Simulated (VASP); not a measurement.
# LiH (Fm-3m) in VASP: notebook

LiH is run at these levels: PBE; tasks: single point, relaxation of cell and atoms.

Program: VASP 6.6.1. These are calculated values, not measurements. Logs are shortened: lines on timing, memory, paths and dates and some standing lists are left out, and cuts for length are marked.

## (1) The cell of the first run

Symmetry: Fm-3m, No. 225, cubic system. Conventional cell: a = 4.007 Å, b = 4.007 Å, c = 4.007 Å, α = 90.00°, β = 90.00°, γ = 90.00°. Li (site symmetry m-3m) has 6 H at 2.00 Å within 2.7 Å. Within 2.7 Å of H (site symmetry m-3m) lie 6 Li at 2.00 Å.

## (2) Single point, PBE

INCAR reads:

```
PREC = Accurate
ENCUT = 520
EDIFF = 1E-6
ISMEAR = 0
SIGMA = 0.01
LREAL = F
LASPH = T
NELM = 60
ALGO = Normal
ISIF = 2
LWAVE = F
LCHARG = F
GGA = PE
NBANDS = 9
```

KPOINTS reads:

```
regular mesh
0
Gamma
  8 8 8
```

POSCAR reads:

```
LiH
1.0
   -2.0034511109      0.0000000000      2.0034511109
    0.0000000000      2.0034511109      2.0034511109
   -2.0034511109      2.0034511109      0.0000000000
Li H
1 1
Direct
    0.0000000000      0.0000000000      0.0000000000
    0.5000000000      0.5000000000      0.5000000000
```

Potentials or basis: VASP PAW PBE potentials, release 64 (Li_sv, H).

The run is started by

```console
$ cat potpaw_PBE.64/Li_sv/POTCAR potpaw_PBE.64/H/POTCAR > POTCAR
$ mpirun -np 1 vasp_std > vasp.out
```

OUTCAR:

```text
PREC = Accurate
   ENCUT = 520
   EDIFF = 1E-6
   ISMEAR = 0
   LREAL = F
   LASPH = T
   NELM = 60
   ISIF = 2
   GGA = PE

 ion  position               nearest neighbor table
   1  0.000  0.000  0.000-
   2  0.500  0.500  0.500-

  LATTYP: Found a face centered cubic cell.
 ALAT       =     4.0069022218

  Lattice vectors:

 A1 = (  -2.0034511109,   0.0000000000,   2.0034511109)
 A2 = (   0.0000000000,   2.0034511109,   2.0034511109)
 A3 = (  -2.0034511109,   2.0034511109,   0.0000000000)

Analysis of symmetry for initial positions (statically):
=====================================================================
 Subroutine PRICEL returns:
 Original cell was already a primitive cell.

 Routine SETGRP: Setting up the symmetry group for a
 face centered cubic supercell.

 Subroutine GETGRP returns: Found 48 space group operations
 (whereof 48 operations were pure point group operations)
 out of a pool of 48 trial point group operations.

The static configuration has the point symmetry O_h .

Analysis of symmetry for dynamics (positions and initial velocities):
=====================================================================
 Subroutine PRICEL returns:
 Original cell was already a primitive cell.

 Routine SETGRP: Setting up the symmetry group for a
 face centered cubic supercell.

 Subroutine GETGRP returns: Found 48 space group operations
 (whereof 48 operations were pure point group operations)
 out of a pool of 48 trial point group operations.

The dynamic configuration has the point symmetry O_h .

 Subroutine INISYM returns: Found 48 space group operations
 (whereof 48 operations are pure point group operations),
 and found     1 'primitive' translations

----------------------------------------------------------------------------------------

                                     Primitive cell

  volume of cell :      16.0830

  direct lattice vectors                    reciprocal lattice vectors
    -2.003451111  0.000000000  2.003451111    -0.249569354 -0.249569354  0.249569354
     0.000000000  2.003451111  2.003451111     0.249569354  0.249569354  0.249569354
    -2.003451111  2.003451111  0.000000000    -0.249569354  0.249569354 -0.249569354

  length of vectors
     2.833307733  2.833307733  2.833307733     0.432266802  0.432266802  0.432266802

  position of ions in fractional coordinates (direct lattice)
     0.000000000  0.000000000  0.000000000
     0.500000000  0.500000000  0.500000000
[... 70 lines left out ...]
   ICHARG =      2    charge: 1-file 2-atom 10-const
   ISPIN  =      1    spin polarized calculation?
   LNONCOLLINEAR =      F non collinear calculations
   LSORBIT =      F    spin-orbit coupling
   LASPH  =      T    aspherical Exc in radial PAW
   ENCUT  =  520.0 eV  38.22 Ry    6.18 a.u.   5.27  5.27  5.27*2*pi/ulx,y,z
   NELM   =     60;   NELMIN=  2; NELMDL= -5     # of ELM steps
   EDIFF  = 0.1E-05   stopping-criterion for ELM
   LREAL  =      F    real-space projection
[... 7 lines left out ...]
   TEBEG  =    0.0;   TEEND  =   0.0 temperature during run
   PSTRESS=    0.0 pullay stress
   NELECT =       4.0000    total number of electrons
   NUPDOWN=      -1.0000    fix difference up-down
   EMIN   =  10.00;   EMAX   =-10.00  energy-range for DOS
   EFERMI =   0.00;   METHOD = LEGACY
   ISMEAR =     0;   SIGMA  =   0.01  broadening in eV -4-tet -1-fermi 0-gaus
   EFERMI_NEDOS =   21; number of points for ismear=-14 and -15
   IALGO  =     38    algorithm
   IMIX   =      4    mixing-type and parameters
     AMIX     =   0.40;   BMIX     =  1.00
     AMIX_MAG =   1.60;   BMIX_MAG =  1.00
  volume/ion in A,a.u.               =       8.04        54.27
  Fermi-wavevector in a.u.,A,eV,Ry     =   1.029531  1.945531 14.421278  1.059934
  Thomas-Fermi vector in A             =   2.163583
   LORBIT       =      0    0 simple, 1 ext, 2 COOP (PROOUT), +10 PAW based schemes
   GGA     = PE    functional components
   LHFCALC =     F    Hartree Fock is set to
   AEXX    =    0.0000 exact exchange contribution
   IVDW    =     0    specifies the selected vdW correction
   LEPSILON=     F    determine dielectric tensor
   LRPA    =     F    only Hartree local field effects (RPA)
 non-spin polarized calculation
 Gauss-broadening in eV      SIGMA  =   0.01
  energy-cutoff  :      520.00
  volume of cell :       16.08
 maximum number of plane-waves:       445
 NGX is ok and might be reduce to    24
   NGX = 11   NGY = 11   NGZ = 11

 number of electron       3.9999995 magnetization

 Free energy of the ion-electron system (eV)
  ---------------------------------------------------
  ext. energy  EPLUGINS =         0.00000000
  ---------------------------------------------------
  free energy    TOTEN  =        -6.12692675 eV

  energy without entropy =       -6.12692675  energy(sigma->0) =       -6.12692675

 E-fermi :   0.1394     XC(G=0):  -8.5154

 val. band max:        0.0972441657   @ k =   0.5000   0.5000   0.0000
 cond. band min:       3.0754160739   @ k =   0.5000   0.5000   0.0000
 fundamental gap:      2.9781719082
 Fermi energy:         0.1394349400

 k-point     1 :       0.0000    0.0000    0.0000
  band No.  band energies     occupation
      1     -44.1928      2.00000
      2      -5.3407      2.00000
      3      16.2086      0.00000
      4      18.0006      0.00000
      5      18.0006      0.00000
      6      18.0006      0.00000
      7      22.7184      0.00000
      8      22.7184      0.00000
      9      22.7184      0.00000
[... 265 lines left out ...]
 k-point    24 :      -0.3750    0.2500    0.1250
  band No.  band energies     occupation
      1     -44.1391      2.00000
      2      -1.6203      2.00000
      3       5.1894      0.00000
      4       8.9504      0.00000
      5      13.4111      0.00000
      6      16.5327      0.00000
      7      23.1835      0.00000
      8      26.2457      0.00000
      9      27.4589      0.00000

 [... further k-points ...]
[... 5 lines left out ...]
  --------------------------------------------------------------------------------------
  -------------------------------------------------------------------------------------
  Total       -0.0248995     -0.0248995     -0.0248995      0.0000000     -0.0000000      0.0000000
  in kB       -2.4804768     -2.4804768     -2.4804768      0.0000000     -0.0000000      0.0000000
  external PRESSURE =      -2.4804768 kB  Pullay stress =       0.0000000 kB

 VOLUME and BASIS-vectors are now :
 -----------------------------------------------------------------------------
  energy-cutoff  :      520.00
  volume of cell :       16.08
      direct lattice vectors                 reciprocal lattice vectors
    -2.003451111  0.000000000  2.003451111    -0.249569354 -0.249569354  0.249569354
     0.000000000  2.003451111  2.003451111     0.249569354  0.249569354  0.249569354
    -2.003451111  2.003451111  0.000000000    -0.249569354  0.249569354 -0.249569354

 POSITION                                       TOTAL-FORCE (eV/Angst)
 -----------------------------------------------------------------------------------
      0.00000      0.00000      0.00000        -0.000000      0.000000      0.000000
     -2.00345      2.00345      2.00345         0.000000     -0.000000     -0.000000
 -----------------------------------------------------------------------------------
    total drift:                                0.000000      0.000000     -0.000000

  FREE ENERGIE OF THE ION-ELECTRON SYSTEM (eV)
  ---------------------------------------------------
  free  energy   TOTEN  =        -6.1269267548 eV

  energy  without entropy=       -6.1269267548  energy(sigma->0) =       -6.12692675
```

OSZICAR:

```text
N       E                     dE             d eps       ncg     rms          rms(c)
DAV:   1    -0.165128170101E+01   -0.16513E+01   -0.15631E+03   530   0.409E+02
DAV:   2    -0.631899982681E+01   -0.46677E+01   -0.46473E+01   765   0.574E+01
DAV:   3    -0.636916508062E+01   -0.50165E-01   -0.50148E-01   632   0.519E+00
DAV:   4    -0.636962992301E+01   -0.46484E-03   -0.46481E-03   709   0.358E-01
DAV:   5    -0.636963090363E+01   -0.98063E-06   -0.98061E-06   644   0.150E-02    0.287E+00
DAV:   6    -0.618663274880E+01    0.18300E+00   -0.14895E-01   575   0.120E+00    0.144E+00
DAV:   7    -0.612521397507E+01    0.61419E-01   -0.19227E-01   607   0.154E+00    0.220E-01
DAV:   8    -0.612699860811E+01   -0.17846E-02   -0.42447E-03   604   0.425E-01    0.425E-02
DAV:   9    -0.612693331757E+01    0.65291E-04   -0.15049E-04   651   0.477E-02    0.639E-03
DAV:  10    -0.612692747882E+01    0.58387E-05   -0.60388E-06   615   0.176E-02    0.231E-03
DAV:  11    -0.612692675483E+01    0.72400E-06   -0.18206E-07   391   0.189E-03
   1 F= -.61269268E+01 E0= -.61269268E+01  d E =-.614565E-12
```

Run time: 3.7 s. Hardware: 1 thread of Intel Xeon 8259CL, shared host; peak memory 0.13 GiB.

What came out:

| Item | Value |
| --- | --- |
| Free energy | -6.1269 eV |
| Band gap on the k mesh | 2.98 eV |

Caveat: the cutoff is under 1.25 times the usual one of these potentials, so pressure, stress and relaxed cells hold a basis-set (Pulay) error. A k mesh can miss the band edges.

(Part 1 of 2 ends here.)
